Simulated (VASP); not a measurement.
# SiO2 (P4_2/mnm) in VASP: vibrations by perturbation theory with PBE

Aim: the vibrations by perturbation theory of SiO2 with PBE.

Program: VASP 6.6.1. These are calculated values, not measurements. Logs are shortened: lines on timing, memory, paths and dates and some standing lists are left out, and cuts for length are marked.

## (1) The cell of the first run

Symmetry: P4_2/mnm, No. 136, tetragonal system. The conventional cell has a = 4.236 Å, b = 4.236 Å, c = 2.690 Å, α = 90.00°, β = 90.00°, γ = 90.00°. Si (site symmetry mmm) has 6 O at 1.77 to 1.84 Å within 2.4 Å. O (site symmetry m2m) has 3 Si at 1.77 to 1.84 Å and 1 O at 2.31 Å within 2.4 Å.

## (2) Vibrations by perturbation theory, PBE

The input, INCAR:

```
SYSTEM = SiO2
PREC     = Accurate       ! precision mode
ENCUT    = 520            ! plane-wave cutoff, eV
EDIFF    = 1E-8           ! SCF threshold, eV
ISMEAR   = 0              ! smearing method
SIGMA    = 0.05           ! smearing width, eV
LREAL    = .False.        ! projectors in reciprocal space
LASPH    = .True.         ! aspherical terms in the spheres
NELM     = 60             ! most SCF steps
ALGO     = Normal         ! electronic algorithm
ISIF     = 2              ! what is computed and relaxed
LWAVE    = .False.        ! write WAVECAR
LCHARG   = .False.        ! write CHGCAR
GGA      = PE             ! functional
NBANDS   = 25             ! bands
IBRION   = 8              ! ionic algorithm
NSW      = 1              ! ionic steps
```

The input, KPOINTS:

```
Automatic mesh
0
Gamma
  6 6 8
  0 0 0
```

The input, POSCAR:

```
SiO2
1.0
    4.2361165343      0.0000000000      0.0000000000
    0.0000000000      4.2361165343      0.0000000000
    0.0000000000      0.0000000000      2.6904781063
Si O
2 4
Direct
    0.5000000000      0.5000000000      0.5000000000
    0.0000000000      0.0000000000      0.0000000000
    0.6930152167      0.6930152167      0.0000000000
    0.1930152167      0.8069847833      0.5000000000
    0.3069847833      0.3069847833      0.0000000000
    0.8069847833      0.1930152167      0.5000000000
```

Potentials or basis: VASP PAW PBE potentials, release 64 (Si, O).

Started as:

```bash
> cat potpaw_PBE.64/Si/POTCAR potpaw_PBE.64/O/POTCAR > POTCAR
> mpirun -np 1 vasp_std > vasp.out
```

OUTCAR:

```text
SYSTEM = SiO2
   PREC = Accurate
   ENCUT = 520
   EDIFF = 1E-8
   ISMEAR = 0
   LREAL = .False.
   LASPH = .True.
   NELM = 60
   ISIF = 2
   GGA = PE
   IBRION = 8
   NSW = 1

 ion  position               nearest neighbor table
   1  0.500  0.500  0.500-   3 1.77   5 1.77   3 1.77   5 1.77   4 1.84   6 1.84
   2  0.000  0.000  0.000-   4 1.77   6 1.77   4 1.77   6 1.77   5 1.84   3 1.84
   3  0.693  0.693  0.000-   1 1.77   1 1.77   2 1.84
   4  0.193  0.807  0.500-   2 1.77   2 1.77   1 1.84
   5  0.307  0.307  0.000-   1 1.77   1 1.77   2 1.84
   6  0.807  0.193  0.500-   2 1.77   2 1.77   1 1.84

  LATTYP: Found a simple tetragonal cell.
 ALAT       =     4.2361165343
 C/A-ratio  =     0.6351284448

  Lattice vectors:

 A1 = (   4.2361165343,   0.0000000000,   0.0000000000)
 A2 = (   0.0000000000,   4.2361165343,   0.0000000000)
 A3 = (   0.0000000000,   0.0000000000,   2.6904781063)

Analysis of symmetry for initial positions (statically):
=====================================================================
 Subroutine PRICEL returns:
 Original cell was already a primitive cell.

 Routine SETGRP: Setting up the symmetry group for a
 simple tetragonal supercell.

 Subroutine GETGRP returns: Found 16 space group operations
 (whereof  8 operations were pure point group operations)
 out of a pool of 16 trial point group operations.

The static configuration has the point symmetry D_2h.
 The point group associated with its full space group is D_4h.

Analysis of symmetry for dynamics (positions and initial velocities):
=====================================================================
 Subroutine PRICEL returns:
 Original cell was already a primitive cell.

 Routine SETGRP: Setting up the symmetry group for a
 simple tetragonal supercell.

 Subroutine GETGRP returns: Found 16 space group operations
 (whereof  8 operations were pure point group operations)
 out of a pool of 16 trial point group operations.

The dynamic configuration has the point symmetry D_2h.
 The point group associated with its full space group is D_4h.

 Subroutine INISYM returns: Found 16 space group operations
 (whereof  8 operations are pure point group operations),
 and found     1 'primitive' translations

----------------------------------------------------------------------------------------
[... 846 lines left out ...]
  volume of cell :       48.28
      direct lattice vectors                 reciprocal lattice vectors
     4.236116534  0.000000000  0.000000000     0.236065272  0.000000000  0.000000000
     0.000000000  4.236116534  0.000000000     0.000000000  0.236065272  0.000000000
     0.000000000  0.000000000  2.690478106     0.000000000  0.000000000  0.371681151

 POSITION                                       TOTAL-FORCE (eV/Angst)
 -----------------------------------------------------------------------------------
      2.11806      2.11806      1.34524         0.000000      0.000000     -0.000000
      0.00000      0.00000      0.00000         0.000000      0.000000     -0.000000
      2.93569      2.93569      0.00000         0.012952      0.012952      0.000000
      0.81763      3.41848      1.34524         0.012952     -0.012952     -0.000000
      1.30042      1.30042      0.00000        -0.012952     -0.012952     -0.000000
      3.41848      0.81763      1.34524        -0.012952      0.012952      0.000000
 -----------------------------------------------------------------------------------
    total drift:                                0.000000      0.000000      0.000000

  FREE ENERGIE OF THE ION-ELECTRON SYSTEM (eV)
  ---------------------------------------------------
  free  energy   TOTEN  =       -46.3168574343 eV

  energy  without entropy=      -46.3168574343  energy(sigma->0) =      -46.31685743

[... ionic steps 2 to 9 ...]

--------------------------------------- Ionic step       10  -------------------------------------------

------------------------ aborting loop because EDIFF is reached ----------------------------------------

[... ionic steps 11 to 11 ...]

--------------------------------------- Ionic step       12  -------------------------------------------

 Free energy of the ion-electron system (eV)
  ---------------------------------------------------
  ---------------------------------------------------
  free energy    TOTEN  =        -0.35693089 eV

  energy without entropy =       -0.35693089

------------------------ aborting loop because EDIFF is reached ----------------------------------------

 INTERNAL STRAIN TENSOR  FOR ION    3  DIRECTION 3   (eV/Angst):
 -----------------------------------------------------------------------------
     0.00537 -0.01157 -2.58299
    -0.01157  0.00537 -2.58299
    -2.10408 -2.10408  0.00340

 INTERNAL STRAIN TENSOR FOR ION    6 for displacements in x,y,z  (eV/Angst):
          X           Y           Z          XY          YZ          ZX
  --------------------------------------------------------------------------------
  x     9.71077     5.07780     0.04846    -2.68934     0.00000     0.00000
  y    -5.07780    -9.71077    -0.04846     2.68073     0.00000     0.00000
  z     0.00000     0.00000     0.00000     0.00000    -2.10408     2.58299

 SECOND DERIVATIVES (NOT SYMMETRIZED)
 ------------------------------------
               1X          1Y          1Z          2X          2Y          2Z          3X          3Y          3Z          4X          4Y          4Z          5X          5Y          5Z          6X          6Y          6Z
  1X   -29.010158   -9.428447    0.000000   14.595431    0.014624    0.000000    7.405150    4.671894    0.000000   -0.197787    0.035018    0.000000    7.405150    4.671894    0.000000   -0.197787    0.035018    0.000000
  1Y    -9.428447  -29.010158    0.000000    0.014624   14.595431    0.000000    4.671894    7.405150    0.000000    0.035018   -0.197787    0.000000    4.671894    7.405150    0.000000    0.035018   -0.197787    0.000000
  1Z     0.000000    0.000000  -21.851259    0.000000    0.000000   -0.220259    0.000000    0.000000    9.675391    0.000000    0.000000    1.360368    0.000000    0.000000    9.675391    0.000000    0.000000    1.360368
  2X    14.595431   -0.014624    0.000000  -29.010158    9.428447    0.000000   -0.197787   -0.035018    0.000000    7.405150   -4.671894    0.000000   -0.197787   -0.035018    0.000000    7.405150   -4.671894    0.000000
  2Y    -0.014624   14.595431    0.000000    9.428447  -29.010158    0.000000   -0.035018   -0.197787    0.000000   -4.671894    7.405150    0.000000   -0.035018   -0.197787    0.000000   -4.671894    7.405150    0.000000
  2Z     0.000000    0.000000   -0.220259    0.000000    0.000000  -21.851259    0.000000    0.000000    1.360368    0.000000    0.000000    9.675391    0.000000    0.000000    1.360368    0.000000    0.000000    9.675391
  3X     7.399195    4.680373    0.000000   -0.187205   -0.041324    0.000000  -20.694021   -9.397645    0.000000    8.719657   -0.175073    0.000000    4.637438    4.755951    0.000000    0.124936    0.177719    0.000000
  3Y     4.680373    7.399195    0.000000   -0.041324   -0.187205    0.000000   -9.397645  -20.694021    0.000000    0.177719    0.124936    0.000000    4.755951    4.637438    0.000000   -0.175073    8.719657    0.000000
  3Z     0.000000    0.000000    9.669799    0.000000    0.000000    1.349470    0.000000    0.000000  -18.749203    0.000000    0.000000    3.973007    0.000000    0.000000   -0.216081    0.000000    0.000000    3.973007
  4X    -0.187205    0.041324    0.000000    7.399195   -4.680373    0.000000    8.719657    0.175073    0.000000  -20.694021    9.397645    0.000000    0.124936   -0.177719    0.000000    4.637438   -4.755951    0.000000
  4Y     0.041324   -0.187205    0.000000   -4.680373    7.399195    0.000000   -0.177719    0.124936    0.000000    9.397645  -20.694021    0.000000    0.175073    8.719657    0.000000   -4.755951    4.637438    0.000000
  4Z     0.000000    0.000000    1.349470    0.000000    0.000000    9.669799    0.000000    0.000000    3.973007    0.000000    0.000000  -18.749203    0.000000    0.000000    3.973007    0.000000    0.000000   -0.216081
  5X     7.399195    4.680373    0.000000   -0.187205   -0.041324    0.000000    4.637438    4.755951    0.000000    0.124936    0.177719    0.000000  -20.694021   -9.397645    0.000000    8.719657   -0.175073    0.000000
  5Y     4.680373    7.399195    0.000000   -0.041324   -0.187205    0.000000    4.755951    4.637438    0.000000   -0.175073    8.719657    0.000000   -9.397645  -20.694021    0.000000    0.177719    0.124936    0.000000
  5Z     0.000000    0.000000    9.669799    0.000000    0.000000    1.349470    0.000000    0.000000   -0.216081    0.000000    0.000000    3.973007    0.000000    0.000000  -18.749203    0.000000    0.000000    3.973007
  6X    -0.187205    0.041324    0.000000    7.399195   -4.680373    0.000000    0.124936   -0.177719    0.000000    4.637438   -4.755951    0.000000    8.719657    0.175073    0.000000  -20.694021    9.397645    0.000000
  6Y     0.041324   -0.187205    0.000000   -4.680373    7.399195    0.000000    0.175073    8.719657    0.000000   -4.755951    4.637438    0.000000   -0.177719    0.124936    0.000000    9.397645  -20.694021    0.000000
  6Z     0.000000    0.000000    1.349470    0.000000    0.000000    9.669799    0.000000    0.000000    3.973007    0.000000    0.000000   -0.216081    0.000000    0.000000    3.973007    0.000000    0.000000  -18.749203

 Eigenvectors and eigenvalues of the dynamical matrix
 ----------------------------------------------------

   1 f  =   27.199410 THz   170.898936 2PiTHz  907.274673 cm-1   112.487672 meV
             X         Y         Z           dx          dy          dz
      2.118058  2.118058  1.345239    -0.000000   -0.000000    0.000000
      0.000000  0.000000  0.000000    -0.000000    0.000000   -0.000000
      2.935693  2.935693  0.000000     0.353553    0.353553    0.000000
      0.817635  3.418482  1.345239    -0.353553    0.353553   -0.000000
      1.300423  1.300423  0.000000    -0.353553   -0.353553   -0.000000
      3.418482  0.817635  1.345239     0.353553   -0.353553   -0.000000
[... 145 lines left out ...]
  18 f/i=    0.007082 THz     0.044495 2PiTHz    0.236219 cm-1     0.029287 meV
             X         Y         Z           dx          dy          dz
      2.118058  2.118058  1.345239    -0.000000    0.000000   -0.483244
      0.000000  0.000000  0.000000    -0.000000    0.000000   -0.483244
      2.935693  2.935693  0.000000    -0.000000    0.000000   -0.365017
      0.817635  3.418482  1.345239    -0.000000    0.000000   -0.365017
      1.300423  1.300423  0.000000    -0.000000    0.000000   -0.365017
      3.418482  0.817635  1.345239    -0.000000    0.000000   -0.365017

--------------------------------------------------------------------------------------------------------

 ELASTIC MODULI CONTR FROM IONIC RELAXATION (kBar)
 Direction    XX          YY          ZZ          XY          YZ          ZX
 --------------------------------------------------------------------------------
 XX        -960.5586      9.9024     -3.1151     -0.0000      0.0000      0.0000
 YY           9.9024   -960.5586     -3.1151      0.0000     -0.0000     -0.0000
 ZZ          -3.1151     -3.1151     -0.0204      0.0000     -0.0000      0.0000
 XY          -0.0000      0.0000     -0.0000    -39.5185     -0.0000     -0.0000
 YZ           0.0000     -0.0000     -0.0000     -0.0000    -31.7090     -0.0000
 ZX           0.0000     -0.0000      0.0000     -0.0000     -0.0000    -47.7861
 --------------------------------------------------------------------------------
```

Wall time 7.1 min (1 thread of Intel Xeon 6975P-C, shared host); peak memory 0.5 GiB.

What came out:

```yaml
Highest_phonon_frequency_at_Γ: 907 cm⁻¹
```

Phonon frequencies in cm⁻¹ (negative: imaginary):
```
              q point                                                        frequencies
(0.000, 0.000, 0.000)  0 0 0 223 372 430 430 534 534 561 561 575 633 720 727 798 798 907
```
